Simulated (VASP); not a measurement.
# NiS (P6_3/mmc) in VASP: single point with r2SCAN+U

Aim: the single point of NiS with r2SCAN+U.

Everything below comes from runs of VASP 6.6.1. Logs are shortened: lines on timing, memory, paths and dates and some standing lists are left out, and cuts for length are marked.

## (1) The cell of the first run

The structure is hexagonal, space group P6_3/mmc (No. 194). Conventional cell: a = 3.425 Å, b = 3.425 Å, c = 5.340 Å, α = 90.00°, β = 90.00°, γ = 120.00°. Within 3.2 Å of Ni (site symmetry -3m) lie 6 S at 2.39 Å and 2 Ni at 2.67 Å. S (site symmetry -6m2) has 6 Ni at 2.39 Å and 12 S at 3.32 to 3.43 Å within 3.5 Å.

## (2) Single point, r2SCAN+U, collinear spin, antiferromagnetic start

POSCAR reads:

```
NiS
1.0
    3.4250012100      0.0000000000      0.0000000000
   -1.7125006100      2.9661380600      0.0000000000
    0.0000000000      0.0000000000      5.3399998700
Ni S
2 2
Direct
    0.0000000000      0.0000000000      0.0000000000
    0.0000000000      0.0000000000      0.5000000000
    0.3333333333      0.6666666667      0.2500000000
    0.6666666667      0.3333333333      0.7500000000
```

INCAR.step1 reads:

```
PREC = Accurate ; ENCUT = 760
ISMEAR = 0 ; SIGMA = 0.05
LREAL = F ; LASPH = T
NELM = 200 ; ISPIN = 2
MAGMOM = 1.33 -1.33 0 0 ; LMAXMIX = 4
LDAU = T ; LDAUTYPE = 1
LDAUL = 2 -1 ; LDAUU = 2 0
LDAUJ = 0.5 0 ; NBANDS = 36
GGA = PE ; ALGO = Normal
EDIFF = 1E-5 ; LWAVE = T
LCHARG = F ; GGA_COMPAT = F
```

INCAR.step2 reads:

```
PREC = Accurate ; ENCUT = 760
EDIFF = 1E-6 ; ISMEAR = 0
SIGMA = 0.05 ; LREAL = F
LASPH = T ; NELM = 200
ALGO = Normal ; ISIF = 2
LWAVE = F ; LCHARG = F
ISPIN = 2 ; MAGMOM = 1.33 -1.33 0 0
LORBIT = 11 ; LMAXMIX = 4
LDAU = T ; LDAUTYPE = 1
LDAUL = 2 -1 ; LDAUU = 2 0
LDAUJ = 0.5 0 ; LDAUPRINT = 1
METAGGA = R2SCAN ; LMIXTAU = T
NBANDS = 36 ; ISTART = 1
GGA_COMPAT = F
```

KPOINTS reads:

```
Automatic mesh
0
Gamma
  6 6 4
```

Potentials or basis: VASP PAW PBE potentials, release 64 (Ni_sv_GW, S).

Command:

```
$ cat potpaw_PBE.64/Ni_sv_GW/POTCAR potpaw_PBE.64/S/POTCAR > POTCAR
$ cp INCAR.step1 INCAR
$ mpirun -np 1 vasp_std > vasp.out
$ cp INCAR.step2 INCAR
$ mpirun -np 1 vasp_std > vasp.out
```

OUTCAR:

```text
PREC = Accurate
   ENCUT = 760
   EDIFF = 1E-6
   ISMEAR = 0
   LREAL = F
   LASPH = T
   NELM = 200
   ISIF = 2
   ISPIN = 2
   LORBIT = 11
   METAGGA = R2SCAN
   ISTART = 1

 ion  position               nearest neighbor table
   1  0.000  0.000  0.000-   4 2.39   3 2.39   4 2.39   3 2.39   4 2.39   3 2.39
   2  0.000  0.000  0.500-   4 2.39   3 2.39   4 2.39   3 2.39   4 2.39   3 2.39
   3  0.333  0.667  0.250-   1 2.39   2 2.39   1 2.39   2 2.39   1 2.39   2 2.39
   4  0.667  0.333  0.750-   1 2.39   2 2.39   1 2.39   2 2.39   1 2.39   2 2.39

  LATTYP: Found a hexagonal cell.
 ALAT       =     3.4250012100
 C/A-ratio  =     1.5591234988

  Lattice vectors:

 A1 = (   3.4250012100,   0.0000000000,   0.0000000000)
 A2 = (  -1.7125006100,   2.9661380600,   0.0000000000)
 A3 = (   0.0000000000,   0.0000000000,   5.3399998700)

Analysis of symmetry for initial positions (statically):
=====================================================================
 Subroutine PRICEL returns:
 Original cell was already a primitive cell.

 Routine SETGRP: Setting up the symmetry group for a
 hexagonal supercell.

 Subroutine GETGRP returns: Found 24 space group operations
 (whereof 12 operations were pure point group operations)
 out of a pool of 24 trial point group operations.

The static configuration has the point symmetry D_3d.
 The point group associated with its full space group is D_6h.

Analysis of symmetry for dynamics (positions and initial velocities):
=====================================================================
 Subroutine PRICEL returns:
 Original cell was already a primitive cell.

 Routine SETGRP: Setting up the symmetry group for a
 hexagonal supercell.

 Subroutine GETGRP returns: Found 24 space group operations
 (whereof 12 operations were pure point group operations)
 out of a pool of 24 trial point group operations.

The dynamic configuration has the point symmetry D_3d.
 The point group associated with its full space group is D_6h.

Analysis of structural, dynamic, and magnetic symmetry:
=====================================================================
 Subroutine PRICEL returns:
 Original cell was already a primitive cell.

 Routine SETGRP: Setting up the symmetry group for a
 hexagonal supercell.

 Subroutine GETGRP returns: Found 24 space group operations
 (whereof 12 operations were pure point group operations)
 out of a pool of 24 trial point group operations.

The overall configuration has the point symmetry D_3d.
 The point group associated with its full space group is D_6h.

 Subroutine INISYM returns: Found 24 space group operations
 (whereof 12 operations are pure point group operations),
 and found     1 'primitive' translations

----------------------------------------------------------------------------------------

                                     Primitive cell

  volume of cell :      54.2492

  direct lattice vectors                    reciprocal lattice vectors
     3.425001210  0.000000000  0.000000000     0.291970700  0.168569362  0.000000000
    -1.712500610  2.966138060  0.000000000     0.000000000  0.337138724  0.000000000
     0.000000000  0.000000000  5.339999870     0.000000000  0.000000000  0.187265922

[... 152 lines left out ...]
  o =  0.8999  v =  0.0000  0.0000  0.0000  0.0000  0.0000  0.0000  0.0000 -1.0000  0.0000  0.0000      0.0000  0.0000  0.0000  0.0000  0.0000  0.0000  0.0000  0.0000  0.0000  0.0000
  o =  0.9049  v =  0.0000  0.0000  0.0000  0.0000  0.0000  0.7408  0.2443  0.0000  0.5201  0.3480      0.0000  0.0000  0.0000  0.0000  0.0000  0.0000  0.0000  0.0000  0.0000  0.0000
  o =  0.9049  v =  0.0000  0.0000  0.0000  0.0000  0.0000 -0.3480  0.5201  0.0000 -0.2443  0.7408      0.0000  0.0000  0.0000  0.0000  0.0000  0.0000  0.0000  0.0000  0.0000  0.0000
  o =  0.9095  v = -0.7218 -0.2565  0.0000 -0.5461 -0.3391  0.0000  0.0000  0.0000  0.0000  0.0000      0.0000  0.0000  0.0000  0.0000  0.0000  0.0000  0.0000  0.0000  0.0000  0.0000
  o =  0.9095  v = -0.3391  0.5461 -0.0000 -0.2565  0.7218  0.0000  0.0000  0.0000  0.0000  0.0000      0.0000  0.0000  0.0000  0.0000  0.0000  0.0000  0.0000  0.0000  0.0000  0.0000
  o =  0.9120  v =  0.0000  0.0000  1.0000  0.0000  0.0000  0.0000  0.0000  0.0000  0.0000  0.0000      0.0000  0.0000  0.0000  0.0000  0.0000  0.0000  0.0000  0.0000  0.0000  0.0000
  o =  0.9362  v = -0.5461  0.3391 -0.0000  0.7218 -0.2565  0.0000  0.0000  0.0000  0.0000  0.0000      0.0000  0.0000  0.0000  0.0000  0.0000  0.0000  0.0000  0.0000  0.0000  0.0000
  o =  0.9362  v =  0.2565  0.7218 -0.0000 -0.3391 -0.5461  0.0000  0.0000  0.0000  0.0000  0.0000      0.0000  0.0000  0.0000  0.0000  0.0000  0.0000  0.0000  0.0000  0.0000  0.0000

atom =   2  type =  1  l = 2

 onsite density matrix

spin component  1

  0.6898 -0.0000  0.0000 -0.3064  0.0000
 -0.0000  0.4685 -0.0000 -0.0000 -0.3064
  0.0000 -0.0000  0.8999 -0.0000  0.0000
 -0.3064 -0.0000 -0.0000  0.4685  0.0000
  0.0000 -0.3064  0.0000  0.0000  0.6898

spin component  2

  0.9192  0.0000  0.0000  0.0129  0.0000
  0.0000  0.9265  0.0000 -0.0000  0.0129
  0.0000  0.0000  0.9120  0.0000  0.0000
  0.0129 -0.0000  0.0000  0.9265 -0.0000
  0.0000  0.0129  0.0000 -0.0000  0.9192

 occupancies and eigenvectors

  o =  0.2533  v =  0.5201  0.3480 -0.0000  0.7408  0.2443  0.0000  0.0000  0.0000  0.0000  0.0000      0.0000  0.0000  0.0000  0.0000  0.0000  0.0000  0.0000  0.0000  0.0000  0.0000
  o =  0.2533  v =  0.2443 -0.7408  0.0000  0.3480 -0.5201  0.0000  0.0000  0.0000  0.0000  0.0000      0.0000  0.0000  0.0000  0.0000  0.0000  0.0000  0.0000  0.0000  0.0000  0.0000
  o =  0.8999  v =  0.0000 -0.0000 -1.0000 -0.0000  0.0000  0.0000  0.0000  0.0000  0.0000  0.0000      0.0000  0.0000  0.0000  0.0000  0.0000  0.0000  0.0000  0.0000  0.0000  0.0000
  o =  0.9049  v =  0.7408 -0.2443  0.0000 -0.5201  0.3480  0.0000  0.0000  0.0000  0.0000  0.0000      0.0000  0.0000  0.0000  0.0000  0.0000  0.0000  0.0000  0.0000  0.0000  0.0000
  o =  0.9049  v = -0.3480 -0.5201  0.0000  0.2443  0.7408  0.0000  0.0000  0.0000  0.0000  0.0000      0.0000  0.0000  0.0000  0.0000  0.0000  0.0000  0.0000  0.0000  0.0000  0.0000
  o =  0.9095  v =  0.0000  0.0000  0.0000  0.0000  0.0000 -0.7218  0.2565  0.0000  0.5461 -0.3391      0.0000  0.0000  0.0000  0.0000  0.0000  0.0000  0.0000  0.0000  0.0000  0.0000
  o =  0.9095  v =  0.0000  0.0000  0.0000  0.0000  0.0000 -0.3391 -0.5461 -0.0000  0.2565  0.7218      0.0000  0.0000  0.0000  0.0000  0.0000  0.0000  0.0000  0.0000  0.0000  0.0000
  o =  0.9120  v =  0.0000  0.0000  0.0000  0.0000  0.0000  0.0000 -0.0000  1.0000 -0.0000  0.0000      0.0000  0.0000  0.0000  0.0000  0.0000  0.0000  0.0000  0.0000  0.0000  0.0000
  o =  0.9362  v =  0.0000  0.0000  0.0000  0.0000  0.0000 -0.5461 -0.3391 -0.0000 -0.7218 -0.2565      0.0000  0.0000  0.0000  0.0000  0.0000  0.0000  0.0000  0.0000  0.0000  0.0000
  o =  0.9362  v =  0.0000  0.0000  0.0000  0.0000  0.0000  0.2565 -0.7218 -0.0000  0.3391 -0.5461      0.0000  0.0000  0.0000  0.0000  0.0000  0.0000  0.0000  0.0000  0.0000  0.0000

 number of electron      48.0000002 magnetization      -0.0000000

 Free energy of the ion-electron system (eV)
  ---------------------------------------------------
  ext. energy  EPLUGINS =         0.00000000
  ---------------------------------------------------
  free energy    TOTEN  =       -42.33895007 eV

  energy without entropy =      -42.33895007  energy(sigma->0) =      -42.33895007

 E-fermi :   7.7538     XC(G=0): -12.7088

 val. band max:        7.5077153312   @ k =   0.0000   0.0000   0.5000
 cond. band min:       9.0271261042   @ k =   0.5000   0.0000   0.5000
 fundamental gap:      1.5194107730
 Fermi energy:         7.7537560236

 spin component 1

 k-point     1 :       0.0000    0.0000    0.0000
  band No.  band energies     occupation
      1    -101.1293      1.00000
      2     -98.6014      1.00000
      3     -60.0717      1.00000
      4     -60.0252      1.00000
      5     -60.0252      1.00000
      6     -57.6405      1.00000
[... 808 lines left out ...]
     35      21.2747      0.00000
     36      21.2747      0.00000
 Fermi energy:         7.7537560236

 spin component 2

 k-point     1 :       0.0000    0.0000    0.0000
  band No.  band energies     occupation
      1    -101.1293      1.00000
      2     -98.6014      1.00000
      3     -60.0717      1.00000
      4     -60.0252      1.00000
      5     -60.0252      1.00000
      6     -57.6405      1.00000
[... 808 lines left out ...]
     35      21.2747      0.00000
     36      21.2747      0.00000

------------------------ aborting loop because EDIFF is reached ----------------------------------------

  FORCE on cell =-STRESS in cart. coord.  units (eV):
  Direction    XX          YY          ZZ          XY          YZ          ZX
  --------------------------------------------------------------------------------------
  -------------------------------------------------------------------------------------
  Total        2.7766597      2.7766597      3.3026674     -0.0000000      0.0000000     -0.0000000
  in kB       82.0049181     82.0049184     97.5398515     -0.0000001      0.0000000     -0.0000000
  external PRESSURE =      87.1832293 kB  Pullay stress =       0.0000000 kB

 VOLUME and BASIS-vectors are now :
 -----------------------------------------------------------------------------
  energy-cutoff  :      760.00
  volume of cell :       54.25
      direct lattice vectors                 reciprocal lattice vectors
     3.425001210  0.000000000  0.000000000     0.291970700  0.168569362  0.000000000
    -1.712500610  2.966138060  0.000000000     0.000000000  0.337138724  0.000000000
     0.000000000  0.000000000  5.339999870     0.000000000  0.000000000  0.187265922

 POSITION                                       TOTAL-FORCE (eV/Angst)
 -----------------------------------------------------------------------------------
      0.00000      0.00000      0.00000        -0.000000      0.000000     -0.000000
      0.00000      0.00000      2.67000        -0.000000      0.000000     -0.000000
     -0.00000      1.97743      1.33500         0.000000      0.000000      0.000000
      1.71250      0.98871      4.00500        -0.000000     -0.000000     -0.000000
 -----------------------------------------------------------------------------------
    total drift:                                0.000000     -0.000000      0.000000

  FREE ENERGIE OF THE ION-ELECTRON SYSTEM (eV)
  ---------------------------------------------------
  free  energy   TOTEN  =       -42.3389500738 eV

  energy  without entropy=      -42.3389500738  energy(sigma->0) =      -42.33895007

 total charge

# of ion       s       p       d       f       tot
--------------------------------------------------
    1        2.173   6.258   7.792   0.007  16.230
    2        2.173   6.258   7.792   0.007  16.230
    3        1.320   2.468   0.000   0.000   3.788
    4        1.320   2.468   0.000   0.000   3.788
--------------------------------------------------
tot          6.984  17.453  15.585   0.013  40.035

 magnetization (x)

# of ion       s       p       d       f       tot
--------------------------------------------------
    1       -0.003  -0.014   1.386  -0.000   1.369
    2        0.003   0.014  -1.386   0.000  -1.369
    3        0.000   0.000   0.000   0.000   0.000
    4        0.000   0.000   0.000   0.000   0.000
--------------------------------------------------
tot          0.000   0.000   0.000   0.000   0.000
```

Wall time 6.3 min (1 thread of AMD EPYC 9R45 (Zen 5), shared host); peak memory 0.31 GiB.

What came out:

* Free energy: -42.3390 eV
* Pressure: 8.7 GPa
* Band gap on the k mesh: 1.52 eV (least direct gap 1.83 eV)
* Net moment: 0.00 μB per cell
* Site moments: Ni +1.37, -1.37; S +0.00 μB
* Valence electrons inside the program's atomic spheres: Ni 16.23; S 3.79

Stress tensor (GPa, compression positive):
```
8.20 0.00 0.00
0.00 8.20 0.00
0.00 0.00 9.75
```

Eigenvalues of the final occupation matrices:
| site | spin | trace | eigenvalues |
| --- | --- | --- | --- |
| site 1 d | 1 | 4.60 | 0.91 0.91 0.91 0.94 0.94 |
| site 1 d | 2 | 3.22 | 0.25 0.25 0.90 0.90 0.90 |
| site 2 d | 1 | 3.22 | 0.25 0.25 0.90 0.90 0.90 |
| site 2 d | 2 | 4.60 | 0.91 0.91 0.91 0.94 0.94 |

Caveat: the cell stands under pressure; the antiferromagnetic order is the one typed at the start, and another may lie lower; the PAW data sets were made with another functional, which shifts forces and pressure a little. A k mesh can miss the band edges.
